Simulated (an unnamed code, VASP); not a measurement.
## Si75As (amorphous Si) in two plane-wave programs

One calculation is typed for both programs; each brings its own data sets. How far apart do they land? Of the first pair: The structure shown is the start of the unnamed-code relaxation below; VASP solves that cell, so the two are compared at the walk's first step.

Main program and level: unnamed code; plane waves, with VASP 6.6.1 beside it; r2SCAN.

**1. The structure**

The cell holds 76 atoms: 75 Si and 1 As. Cell: a = 11.660 Å, b = 11.660 Å, c = 11.660 Å, α = 90.0°, β = 90.0°, γ = 90.0°. It derives from Si (amorphous Si). As first built, before any earlier steps moved the atoms or strained the cell (in the runner's words): 76 atoms (76 Si) placed at random at 2.24 g/cm^3, melted at 2500 K for 10 ps at fixed volume with the modified Tersoff potential (Kumagai, Izumi, Hara and Sakai, Comput. Mater. Sci. 39, 457 (2007)). Quenched from 2500 K to 100 K at 50 K/ps and fixed volume, annealed at 700 K for 50 ps, held 5 ps, then minimised at fixed cell. Nearest the centre at fractional (0.887, 0.034, 0.751): As76 at 0.00 Å, Si48 at 2.30 Å, Si58 at 2.35 Å, Si23 at 2.36 Å, Si46 at 2.38 Å, Si28 at 3.30 Å, Si54 at 3.40 Å, Si41 at 3.45 Å.

**2. The unnamed code: relaxation, r2SCAN**

The unnamed code runs on its default PAW (the set named soft_2) files.

The two programs are compared at the cell with which this relaxation starts, whose forces are those of its first step.

The input, input.yaml:

```yaml
crystal:
  lattice:
    - [11.6597, 0.0, 0.0]
    - [0.0, 11.6597, 0.0]
    - [0.0, 0.0, 11.6597]
  atoms:
    - { symbol: Si, position: [0.86523, 0.88006, 0.22285] }
    - { symbol: Si, position: [0.79991, 0.18122, 0.21164] }
    - { symbol: Si, position: [0.69577, 0.25516, 0.94069] }
    - { symbol: Si, position: [0.98257, 0.37848, 0.38388] }
    - { symbol: Si, position: [0.90324, 0.81147, 0.03599] }
    - { symbol: Si, position: [0.77971, 0.7806, 0.54227] }
    - { symbol: Si, position: [0.06889, 0.68262, 0.39367] }
    - { symbol: Si, position: [0.21591, 0.87246, 0.97016] }
    - { symbol: Si, position: [0.03367, 0.52295, 0.51424] }
    - { symbol: Si, position: [0.04551, 0.18549, 0.01537] }
    - { symbol: Si, position: [0.70311, 0.70229, 0.87306] }
    - { symbol: Si, position: [0.31004, 0.07341, 0.27224] }
    - { symbol: Si, position: [0.39647, 0.62886, 0.89387] }
    - { symbol: Si, position: [0.84876, 0.7021, 0.71835] }
    - { symbol: Si, position: [0.57413, 0.49737, 0.52842] }
    - { symbol: Si, position: [0.62605, 0.11156, 0.59407] }
    - { symbol: Si, position: [0.49679, 0.5976, 0.2024] }
    - { symbol: Si, position: [0.27041, 0.47801, 0.93977] }
    - { symbol: Si, position: [0.46408, 0.93564, 0.77898] }
    - { symbol: Si, position: [0.45779, 0.00093, 0.58966] }
    - { symbol: Si, position: [0.20998, 0.71866, 0.65635] }
    - { symbol: Si, position: [0.38754, 0.10802, 0.85457] }
    - { symbol: Si, position: [0.81352, 0.96433, 0.92688] }
    - { symbol: Si, position: [0.03784, 0.76472, 0.75882] }
    - { symbol: Si, position: [0.10883, 0.55006, 0.04339] }
    - { symbol: Si, position: [0.81203, 0.3935, 0.26068] }
    - { symbol: Si, position: [0.62872, 0.89026, 0.89661] }
    - { symbol: Si, position: [0.93478, 0.06816, 0.47453] }
    - { symbol: Si, position: [0.49943, 0.86507, 0.43659] }
    - { symbol: Si, position: [0.69911, 0.355, 0.42741] }
    - { symbol: Si, position: [0.11659, 0.00392, 0.54746] }
    - { symbol: Si, position: [0.26619, 0.7976, 0.15743] }
    - { symbol: Si, position: [0.18539, 0.82341, 0.47986] }
    - { symbol: Si, position: [0.37498, 0.4487, 0.48587] }
    - { symbol: Si, position: [0.21863, 0.51346, 0.60872] }
    - { symbol: Si, position: [0.57161, 0.20113, 0.4193] }
    - { symbol: Si, position: [0.18867, 0.39524, 0.77092] }
    - { symbol: Si, position: [0.59617, 0.70029, 0.504] }
    - { symbol: As, position: [0.88666, 0.03363, 0.75087] }
    - { symbol: Si, position: [0.54335, 0.88855, 0.07692] }
    - { symbol: Si, position: [0.28651, 0.12023, 0.55675] }
    - { symbol: Si, position: [0.68887, 0.25322, 0.73655] }
    - { symbol: Si, position: [0.33666, 0.53878, 0.30598] }
    - { symbol: Si, position: [0.06935, 0.73469, 0.95619] }
    - { symbol: Si, position: [0.12866, 0.29994, 0.27561] }
    - { symbol: Si, position: [0.31002, 0.35765, 0.23346] }
    - { symbol: Si, position: [0.88703, 0.23371, 0.71102] }
    - { symbol: Si, position: [0.42815, 0.72454, 0.06869] }
    - { symbol: Si, position: [0.07067, 0.96414, 0.73913] }
    - { symbol: Si, position: [0.79023, 0.60463, 0.2474] }
    - { symbol: Si, position: [0.87945, 0.51168, 0.67224] }
    - { symbol: Si, position: [0.17198, 0.63094, 0.22585] }
    - { symbol: Si, position: [0.93923, 0.05535, 0.27831] }
    - { symbol: Si, position: [0.49918, 0.19855, 0.99093] }
    - { symbol: Si, position: [0.84217, 0.138, 0.01959] }
    - { symbol: Si, position: [0.98435, 0.38891, 0.79744] }
    - { symbol: Si, position: [0.77946, 0.42309, 0.05141] }
    - { symbol: Si, position: [0.25849, 0.20559, 0.73874] }
    - { symbol: Si, position: [0.78828, 0.98196, 0.58291] }
    - { symbol: Si, position: [0.98057, 0.38922, 0.99803] }
    - { symbol: Si, position: [0.57803, 0.54691, 0.85902] }
    - { symbol: Si, position: [0.57244, 0.47942, 0.0566] }
    - { symbol: Si, position: [0.66192, 0.88791, 0.24273] }
    - { symbol: Si, position: [0.79491, 0.63716, 0.04444] }
    - { symbol: Si, position: [0.11482, 0.11812, 0.20251] }
    - { symbol: Si, position: [0.87597, 0.26114, 0.50957] }
    - { symbol: Si, position: [0.17178, 0.07064, 0.8844] }
    - { symbol: Si, position: [0.62801, 0.08997, 0.26447] }
    - { symbol: Si, position: [0.36767, 0.23948, 0.40496] }
    - { symbol: Si, position: [0.62804, 0.69573, 0.30901] }
    - { symbol: Si, position: [0.40054, 0.36163, 0.05029] }
    - { symbol: Si, position: [0.88414, 0.74062, 0.36333] }
    - { symbol: Si, position: [0.32308, 0.88078, 0.33515] }
    - { symbol: Si, position: [0.46912, 0.06765, 0.13854] }
    - { symbol: Si, position: [0.66986, 0.4494, 0.69923] }
    - { symbol: Si, position: [0.32375, 0.79407, 0.81006] }
kpoints:
  mp_grid: { grid: [1, 1, 1] }
hamiltonian:
  xc: r2scan
scf:
  occupations: { method: gaussian, width: 0.025 }
output:
  forces: true
  eigenvalues: true
relax:
  f_tol: 0.05
  max_steps: 90
```

Run with:

```sh
$ dft run input.yaml --threads 4 --pin off --max-ram 8192MiB --backend cpu --events-out ev --progress --plain --runs-dir out
```

Numbers of over 12 decimals in the logs are rounded to 6 here.

Log:

```text
Engine: dft, x86_64-unknown-linux-gnu
Pseudopotentials: kind: paw
Pseudopotential: Si, paw, valence charge 4, recommended cutoff 500 eV (meta_gga), Si.paw
Pseudopotential: As, paw, valence charge 15, recommended cutoff 500 eV (meta_gga), As.paw
Functional definition: r2SCAN
  parameter k0 = 0.174
  parameter k1 = 0.065
  parameter a1 = 4.9479
  exchange = r2scan_x(k0 = k0, k1 = k1, a1 = a1)
  correlation = r2scan_c
Crystal: 76 atoms, lattice volume = 1585.120 Å³
Basis set: ecut = 500 eV, 40243 PW (Γ), exchange–correlation on 360×360×360 points (64 copies of the dense FFT grid, shifted against one another)
Bands: 234, of which v1, the nominal top of the filled ones, is band 158 counted from 1 (157 counted from 0)
Symmetry: 1 space group operations
Space group: P1 (ITA 1), of the structure as read, at distance tolerance 1.2e-4 Å
k-points: 1
Non-local potential: Si, projectors of the file, l = 0: 2, l = 1: 2, l = 2: 2
Non-local potential: As, projectors of the file, l = 0: 2, l = 1: 2, l = 2: 3, l = 3: 1
PAW form: soft (Blöchl's): semilocal exchange-correlation on the pseudo side does not see the compensation charge
PAW frozen core: Si, regenerated for the run's functional (the file was generated under x = pbe(κ = 0.804, μ = 0.219515), c = pbe(β = 0.066725))
PAW frozen core: As, regenerated for the run's functional (the file was generated under x = pbe(κ = 0.804, μ = 0.219515), c = pbe(β = 0.066725))
PAW one-centre angular grid: Si, 302 points (default); XC on 160 Gauss nodes
PAW one-centre angular grid: As, 590 points (default); XC on 160 Gauss nodes
Initial density: superposition of atomic densities (neutral atoms: chi_scale 0, normalization atom), corrected by the library's trained network
Initial wavefunctions: pseudopotential atomic-orbital guess
Functional: x = r2scan, c = r2scan; τ floored in thin density (d = 2e-4 eV/Å³)
SCF iter   1: F=—  HF=-52771.433770 eV  |F-HF|=—  |Δ(HF+E_count)|=         —  Δρ=5.24e-3  dr2=8.27e-1  dr2_τ=4.06e-1  ethr=1.77e-3  ⟨swp⟩=6.0  Hψ=1081  notcnv=0  defer=40
preconditioner: auto → Resta (q_TF=auto, 2.084 Å⁻¹)  ε∞=5.1  [insulator: Δε(μ)=0.162 eV  Ē_g=8.036 eV  σ=0.025 eV  W_gap=0.50  n_scr=250 (ndim 8)  ℏωp=16.3 eV  f_vac=0.003  D(μ)=45.14/eV (n_scr^D=304)  ε∞_Penn≈5.1]
SCF iter   2: F=—  HF=-52771.994730 eV  |F-HF|=—  |Δ(HF+E_count)|=   5.61e-1  Δρ=3.28e-3  dr2=2.07e-1  dr2_τ=9.20e-4  ethr=2.63e-4  ⟨swp⟩=3.0  Hψ=437  notcnv=0  defer=67
preconditioner: auto → Kerker (q_TF=auto, 2.084 Å⁻¹)  [metal: Δε(μ)=0.136 eV  Ē_g=8.021 eV  σ=0.025 eV  W_gap=0.50  n_scr=250 (ndim 8)  ℏωp=16.3 eV  f_vac=0.003  D(μ)=45.14/eV (n_scr^D=304)]
SCF iter   3: F=—  HF=-52771.987124 eV  |F-HF|=—  |Δ(HF+E_count)|=   7.61e-3  Δρ=1.71e-3  dr2=5.37e-2  dr2_τ=1.42e-4  ethr=6.57e-5  ⟨swp⟩=2.0  Hψ=173  notcnv=0  defer=67
SCF iter   4: F=—  HF=-52771.985763 eV  |F-HF|=—  |Δ(HF+E_count)|=   1.36e-3  Δρ=4.83e-4  dr2=6.60e-3  dr2_τ=1.68e-5  ethr=1.70e-5  ⟨swp⟩=2.0  Hψ=289  notcnv=0  defer=67
SCF iter   5: F=—  HF=-52771.985968 eV  |F-HF|=—  |Δ(HF+E_count)|=   2.04e-4  Δρ=9.87e-5  dr2=6.05e-4  dr2_τ=1.30e-6  ethr=2.10e-6  ⟨swp⟩=1.0  Hψ=234  notcnv=0  defer=67
SCF iter   6: F=—  HF=-52771.985983 eV  |F-HF|=—  |Δ(HF+E_count)|=   1.53e-5  Δρ=2.43e-5  dr2=6.36e-5  dr2_τ=1.47e-7  ethr=1.98e-8  ⟨swp⟩=13.0  Hψ=1522  notcnv=0
SCF iter   7: F=-52771.985975 eV  HF=-52771.985982 eV  |F-HF|=6.67e-6  |Δ(HF+E_count)|=   1.00e-6  Δρ=1.05e-5  dr2=7.44e-6  dr2_τ=3.41e-8  ethr=1.98e-8  ⟨swp⟩=6.0  Hψ=814  notcnv=0
SCF 1 converged in 7 iterations: F = -52771.985975 eV  dr2 = 7.44e-6
  greatest PAW one-centre occupation: 0.999 electrons in one spin orbital (limit 2), on the As atom at site 38 (counted from 0), in its partial waves of l = 2
relax step   1: F+E_penalty+E_count = -52771.98597522 eV  Δ(F+E_penalty+E_count) = +0.000e0 eV  max|allowed force component| = 8.355e-1 eV/Å  Δτ_max = 0.0000 Å  (7 SCF iters, dr2 threshold 6.25e-5 eV, accepted)
Initial density: handed on by an earlier stage of this run
Initial wavefunctions: those handed on with the density
iter 1 solved again at ethr=2.10e-5 eV; its pass at ethr=3.10e-3 eV (dr2=6.63e-2 eV) is discarded
SCF iter   1: F=—  HF=-52772.104839 eV  |F-HF|=—  |Δ(HF+E_count)|=         —  Δρ=2.12e-3  dr2=6.73e-2  dr2_τ=5.03e-3  ethr=2.10e-5  ⟨swp⟩=2.0  Hψ=717  notcnv=0  defer=67
preconditioner: auto → Resta (q_TF=auto, 2.084 Å⁻¹)  ε∞=5.1  [insulator: Δε(μ)=0.187 eV  Ē_g=8.023 eV  σ=0.025 eV  W_gap=0.50  n_scr=250 (ndim 8)  ℏωp=16.3 eV  f_vac=0.003  D(μ)=45.14/eV (n_scr^D=304)  ε∞_Penn≈5.1]
SCF iter   2: F=—  HF=-52772.135982 eV  |F-HF|=—  |Δ(HF+E_count)|=   3.11e-2  Δρ=1.25e-3  dr2=1.89e-2  dr2_τ=5.93e-5  ethr=2.10e-5  ⟨swp⟩=2.0  Hψ=329  notcnv=0  defer=67
SCF iter   3: F=—  HF=-52772.139057 eV  |F-HF|=—  |Δ(HF+E_count)|=   3.08e-3  Δρ=3.52e-4  dr2=1.00e-2  dr2_τ=3.68e-5  ethr=5.99e-6  ⟨swp⟩=2.0  Hψ=235  notcnv=0  defer=67
[...]
atom  74  Si    -0.01322798     0.00507071    -0.00188531
  atom  75  Si    -0.02501493     0.03314835    -0.02672003
  atom  76  Si    -0.00527360    -0.00619864    -0.00175719
  max |Σ_I F_I| component: 4.26e-5 eV/Å
--- Band table (eV) ---
  k-point 0: bands = [... 154 lower, 5.5725, 5.7588, 5.8217, 6.0027, 6.3663, 6.4350, 6.7358, 6.8158, ... 72 higher]
--- Relaxed structure (9 steps of the walk, 9 accepted, 0 SCFs on fresh bases) ---
  F+E_penalty+E_count = -52772.26438613 eV   max|allowed force component| = 4.755e-2 eV/Å
  atoms:
    - { symbol: Si, position: [0.867400, 0.881372, 0.223021] }
    - { symbol: Si, position: [0.801196, 0.180392, 0.214617] }
    - { symbol: Si, position: [0.694675, 0.254742, 0.941815] }
    - { symbol: Si, position: [0.983974, 0.379877, 0.378698] }
    - { symbol: Si, position: [0.903208, 0.809916, 0.036553] }
    - { symbol: Si, position: [0.779956, 0.780125, 0.541860] }
    - { symbol: Si, position: [0.069229, 0.681573, 0.393585] }
    - { symbol: Si, position: [0.214541, 0.872386, 0.972817] }
    - { symbol: Si, position: [0.030977, 0.522084, 0.513574] }
    - { symbol: Si, position: [0.045532, 0.186812, 0.019538] }
    - { symbol: Si, position: [0.703597, 0.701631, 0.871564] }
    - { symbol: Si, position: [0.311821, 0.074691, 0.265399] }
    - { symbol: Si, position: [0.395333, 0.630172, 0.894105] }
    - { symbol: Si, position: [0.848666, 0.701922, 0.718284] }
    - { symbol: Si, position: [0.573620, 0.494738, 0.525534] }
    - { symbol: Si, position: [0.625635, 0.112215, 0.592700] }
    - { symbol: Si, position: [0.498409, 0.596268, 0.202015] }
    - { symbol: Si, position: [0.270180, 0.478262, 0.938795] }
    - { symbol: Si, position: [0.462961, 0.935951, 0.780376] }
    - { symbol: Si, position: [0.458152, 0.000274267, 0.591953] }
    - { symbol: Si, position: [0.209812, 0.719152, 0.655954] }
    - { symbol: Si, position: [0.385947, 0.108639, 0.854252] }
    - { symbol: Si, position: [0.811181, 0.964640, 0.931908] }
    - { symbol: Si, position: [0.037621, 0.763388, 0.759182] }
[...]
- { symbol: As, position: [0.885703, 0.035930, 0.750595] }
[...]
- { symbol: Si, position: [0.356931, 0.240527267651, 0.405204] }
    - { symbol: Si, position: [0.627704, 0.698345, 0.308317] }
    - { symbol: Si, position: [0.403075, 0.363093, 0.046426] }
    - { symbol: Si, position: [0.885414, 0.741742, 0.362745] }
    - { symbol: Si, position: [0.322999, 0.883482, 0.334908] }
    - { symbol: Si, position: [0.473295, 0.067203, 0.137684] }
    - { symbol: Si, position: [0.667850, 0.448355, 0.698045] }
    - { symbol: Si, position: [0.322115, 0.795393, 0.811298] }
```

Wall time 3.4 min (4 threads of Intel Xeon Platinum 8488C (Sapphire Rapids), shared host); peak memory 4 GiB.

Reading the cycles: dr2 is the Hartree energy of the density residual (eV), the measure of convergence; HF is the Harris–Foulkes estimate of the energy, which meets the free energy F at convergence.

**3. VASP: single point, r2SCAN, start cell, pair 1**

The same cell, functional, mesh and smearing now go to VASP, with its own data sets.

Lines of VASP's logs that name or quote its potential files are left out.

The input, INCAR:

```
SYSTEM = Si75As
PREC = Accurate
ENCUT = 440
EDIFF = 1E-06
NELM = 120
ISMEAR = 0
SIGMA = 0.025
LREAL = Auto
ALGO = Normal
METAGGA = R2SCAN
LASPH = .TRUE.
NBANDS = 208
LORBIT = 11
LWAVE = .FALSE.
LCHARG = .FALSE.
ISIF = 2
GGA_COMPAT = .FALSE.
LMIXTAU = .TRUE.
NCORE = 2
```

The input, POSCAR:

```
Si75As
1.0
   11.6597000000      0.0000000000      0.0000000000
    0.0000000000     11.6597000000      0.0000000000
    0.0000000000      0.0000000000     11.6597000000
Si As
75 1
Direct
    0.8652280933      0.8800569483      0.2228530751
    0.7999090886      0.1812225014      0.2116435243
    0.6957726185      0.2551609390      0.9406931568
    0.9825724504      0.3784831514      0.3838778013
    0.9032393629      0.8114702780      0.0359872038
    0.7797113133      0.7806032745      0.5422695267
    0.0688868496      0.6826161908      0.3936722214
    0.2159060696      0.8724581250      0.9701621826
    0.0336715353      0.5229465595      0.5142413613
    0.0455071743      0.1854936233      0.0153691776
    0.7031141453      0.7022907965      0.8730584835
    0.3100422824      0.0734066914      0.2722368500
    0.3964681767      0.6288583754      0.8938737703
    0.8487611174      0.7021021124      0.7183460981
    0.5741314099      0.4973712874      0.5284183984
    0.6260538436      0.1115637624      0.5940718886
    0.4967880820      0.5975968507      0.2023980034
    0.2704100449      0.4780140141      0.9397668894
    0.4640771203      0.9356415688      0.7789823066
    0.4577905092      0.0009262674      0.5896635419
    0.2099796736      0.7186634304      0.6563462182
    0.3875399882      0.1080216472      0.8545674417
    0.8135200734      0.9643301286      0.9268763347
    0.0378397386      0.7647195039      0.7588188375
    0.1088278429      0.5500570341      0.0433887664
    0.8120277537      0.3935006904      0.2606842372
    0.6287211506      0.8902630428      0.8966096898
    0.9347839138      0.0681578428      0.4745319348
    0.4994296594      0.8650737154      0.4365892776
    0.6991088965      0.3550005575      0.4274123691
    0.1165896207      0.0039194833      0.5474583394
    0.2661903823      0.7976019966      0.1574311517
    0.1853907047      0.8234088356      0.4798579723
    0.3749839190      0.4486993662      0.4858701339
    0.2186334125      0.5134608952      0.6087206360
    0.5716099042      0.2011286740      0.4192989528
    0.1886669468      0.3952417301      0.7709203496
    0.5961731434      0.7002924604      0.5040009606
    0.5433501720      0.8885477328      0.0769230769
    0.2865082292      0.1202260779      0.5567467431
    0.6888684958      0.2532226387      0.7365541137
    0.3366638936      0.5387788708      0.3059769977
    0.0693499833      0.7346930024      0.9561909826
    0.1286568265      0.2999391065      0.2756074342
    0.3100165527      0.3576507114      0.2334622675
    0.8870296834      0.2337109874      0.7110217244
    0.4281499524      0.7245383672      0.0686895889
    0.0706707720      0.9641414445      0.7391270787
    0.7902261636      0.6046296217      0.2473991612
    0.8794480132      0.5116769728      0.6722385653
    0.1719769805      0.6309424771      0.2258462911
    0.9392265667      0.0553530537      0.2783090474
    0.4991809395      0.1985471324      0.9909260101
    0.8421657504      0.1379966895      0.0195888402
    0.9843477963      0.3889122362      0.7974390422
    0.7794625934      0.4230897879      0.0514078407
    0.2584886404      0.2055884800      0.7387411340
    0.7882792868      0.9819635154      0.5829137971
    0.9805741143      0.3892209920      0.9980273935
    0.5780337401      0.5469094402      0.8590186711
    0.5724418295      0.4794205683      0.0565966534
    0.6619209757      0.8879130681      0.2427335180
    0.7949089599      0.6371604758      0.0444436821
    0.1148228514      0.1181162466      0.2025094985
    0.8759659339      0.2611387943      0.5095671415
    0.1717797199      0.0706364658      0.8843966826
    0.6280092970      0.0899680095      0.2644664957
    0.3676681218      0.2394830056      0.4049589612
    0.6280436032      0.6957297358      0.3090130964
    0.4005420380      0.3616302306      0.0502928892
    0.8841393861      0.7406193984      0.3633283875
    0.3230786384      0.8807773785      0.3351458442
    0.4691201317      0.0676518264      0.1385370121
    0.6698628610      0.4494026433      0.6992289682
    0.3237476093      0.7940684580      0.8100637238
    0.8866608918      0.0336286525      0.7508683757
```

The input, KPOINTS:

```
Automatic mesh
0
Gamma
1 1 1
0 0 0
```

Potentials, in the order of the species: Si and As (PBE family, release 64).

Run with:

```sh
$ mpirun -np 8 vasp_gam
```

Log:

```text
[banner, memory and clock lines left out]
running    8 mpi-ranks, on    1 nodes
[...]
|                                                                             |
|               ----> ADVICE to this user running VASP <----                  |
|                                                                             |
|     You enforced a specific xc type in the INCAR file but a different       |
|     [... a line on the potential file left out ...]
|     I HOPE YOU KNOW WHAT YOU ARE DOING!                                     |
|                                                                             |

 LDA part: xc-table for (None), standard interpolation
 POSCAR, INCAR and KPOINTS ok, starting setup
[...]
entering main loop
       N       E                     dE             d eps       ncg     rms          rms(c)
DAV:   1     0.110077421138E+04    0.11008E+04   -0.12291E+05   424   0.116E+03
DAV:   2    -0.521012452954E+03   -0.16218E+04   -0.15156E+04   520   0.204E+02
DAV:   3    -0.692260270028E+03   -0.17125E+03   -0.16646E+03   520   0.595E+01
DAV:   4    -0.697700789757E+03   -0.54405E+01   -0.53752E+01   504   0.123E+01
[...]
DAV:  16    -0.650100806959E+03    0.42890E-04   -0.81811E-05   480   0.236E-02    0.922E-03
DAV:  17    -0.650100837358E+03   -0.30400E-04   -0.33991E-05   448   0.175E-02    0.646E-03
DAV:  18    -0.650100836925E+03    0.43376E-06   -0.73791E-06   448   0.801E-03
   1 F= -.65010084E+03 E0= -.65009378E+03  d E =-.141047E-01
```

OUTCAR, selected parts (step 3):

```text
  FREE ENERGIE OF THE ION-ELECTRON SYSTEM (eV)
  ---------------------------------------------------
  free  energy   TOTEN  =      -650.1008369246 eV

  energy  without entropy=     -650.0867321850  energy(sigma->0) =     -650.09378455
```

This run has no spin polarisation. Its electron count is odd, so without a moment it is a metal by construction.

**4. Differences**

Known differences besides the potentials themselves: VASP keeps PBE cores, the unnamed code makes them for the functional; the data sets hold 315 valence electrons in the unnamed code (on its default PAW (the set named soft_2) files) and 305 in VASP; the cutoff is 500 eV in the unnamed code and 440 eV in VASP (PREC = Accurate, projectors in real space). Total energies have different zeros and are not compared.

Forces on 9 of the 76 atoms, those with the largest forces and the largest differences (eV/Å; atoms numbered as in POSCAR):

| atom | unnamed code x, y, z | VASP x, y, z |
| --- | --- | --- |
| Si2 | 0.017, -0.037, 0.098 | 0.017, -0.056, 0.087 |
| Si4 | 0.123, -0.045, -0.183 | 0.129, -0.051, -0.178 |
| Si23 | -0.302, -0.121, 0.636 | -0.309, -0.120, 0.647 |
| Si38 | -0.051, 0.015, 0.044 | -0.043, 0.020, 0.027 |
| Si45 | 0.135, -0.260, 0.168 | 0.125, -0.252, 0.173 |
| Si46 | -0.166, 0.835, -0.189 | -0.175, 0.853, -0.194 |
| Si48 | 0.491, -0.187, -0.004 | 0.498, -0.193, -0.007 |
| Si58 | -0.306, -0.075, -0.595 | -0.306, -0.076, -0.610 |
| Si68 | -0.094, 0.086, -0.288 | -0.086, 0.078, -0.285 |

The forces differ by 6.2 meV/Å r.m.s., which is 5.3 % of the r.m.s. force of 0.115 eV/Å (both taken over all components).

(Continued in part 2 of 2.)

[Lines on the potential files, build, host, timing and source positions are cut from VASP's logs without a mark.]

[Logs are printed without paths, hosts, clocks, repeated set-up lines and the standing remarks that a program may print on its own settings, such as how far it seeks lower states.]

[Hosts, paths, dates, database ids (printed as entryN), source tags and the programs' standing remarks are cut or masked in the printed files.]

[VASP runs that did not converge can be left out without a line of their own.]
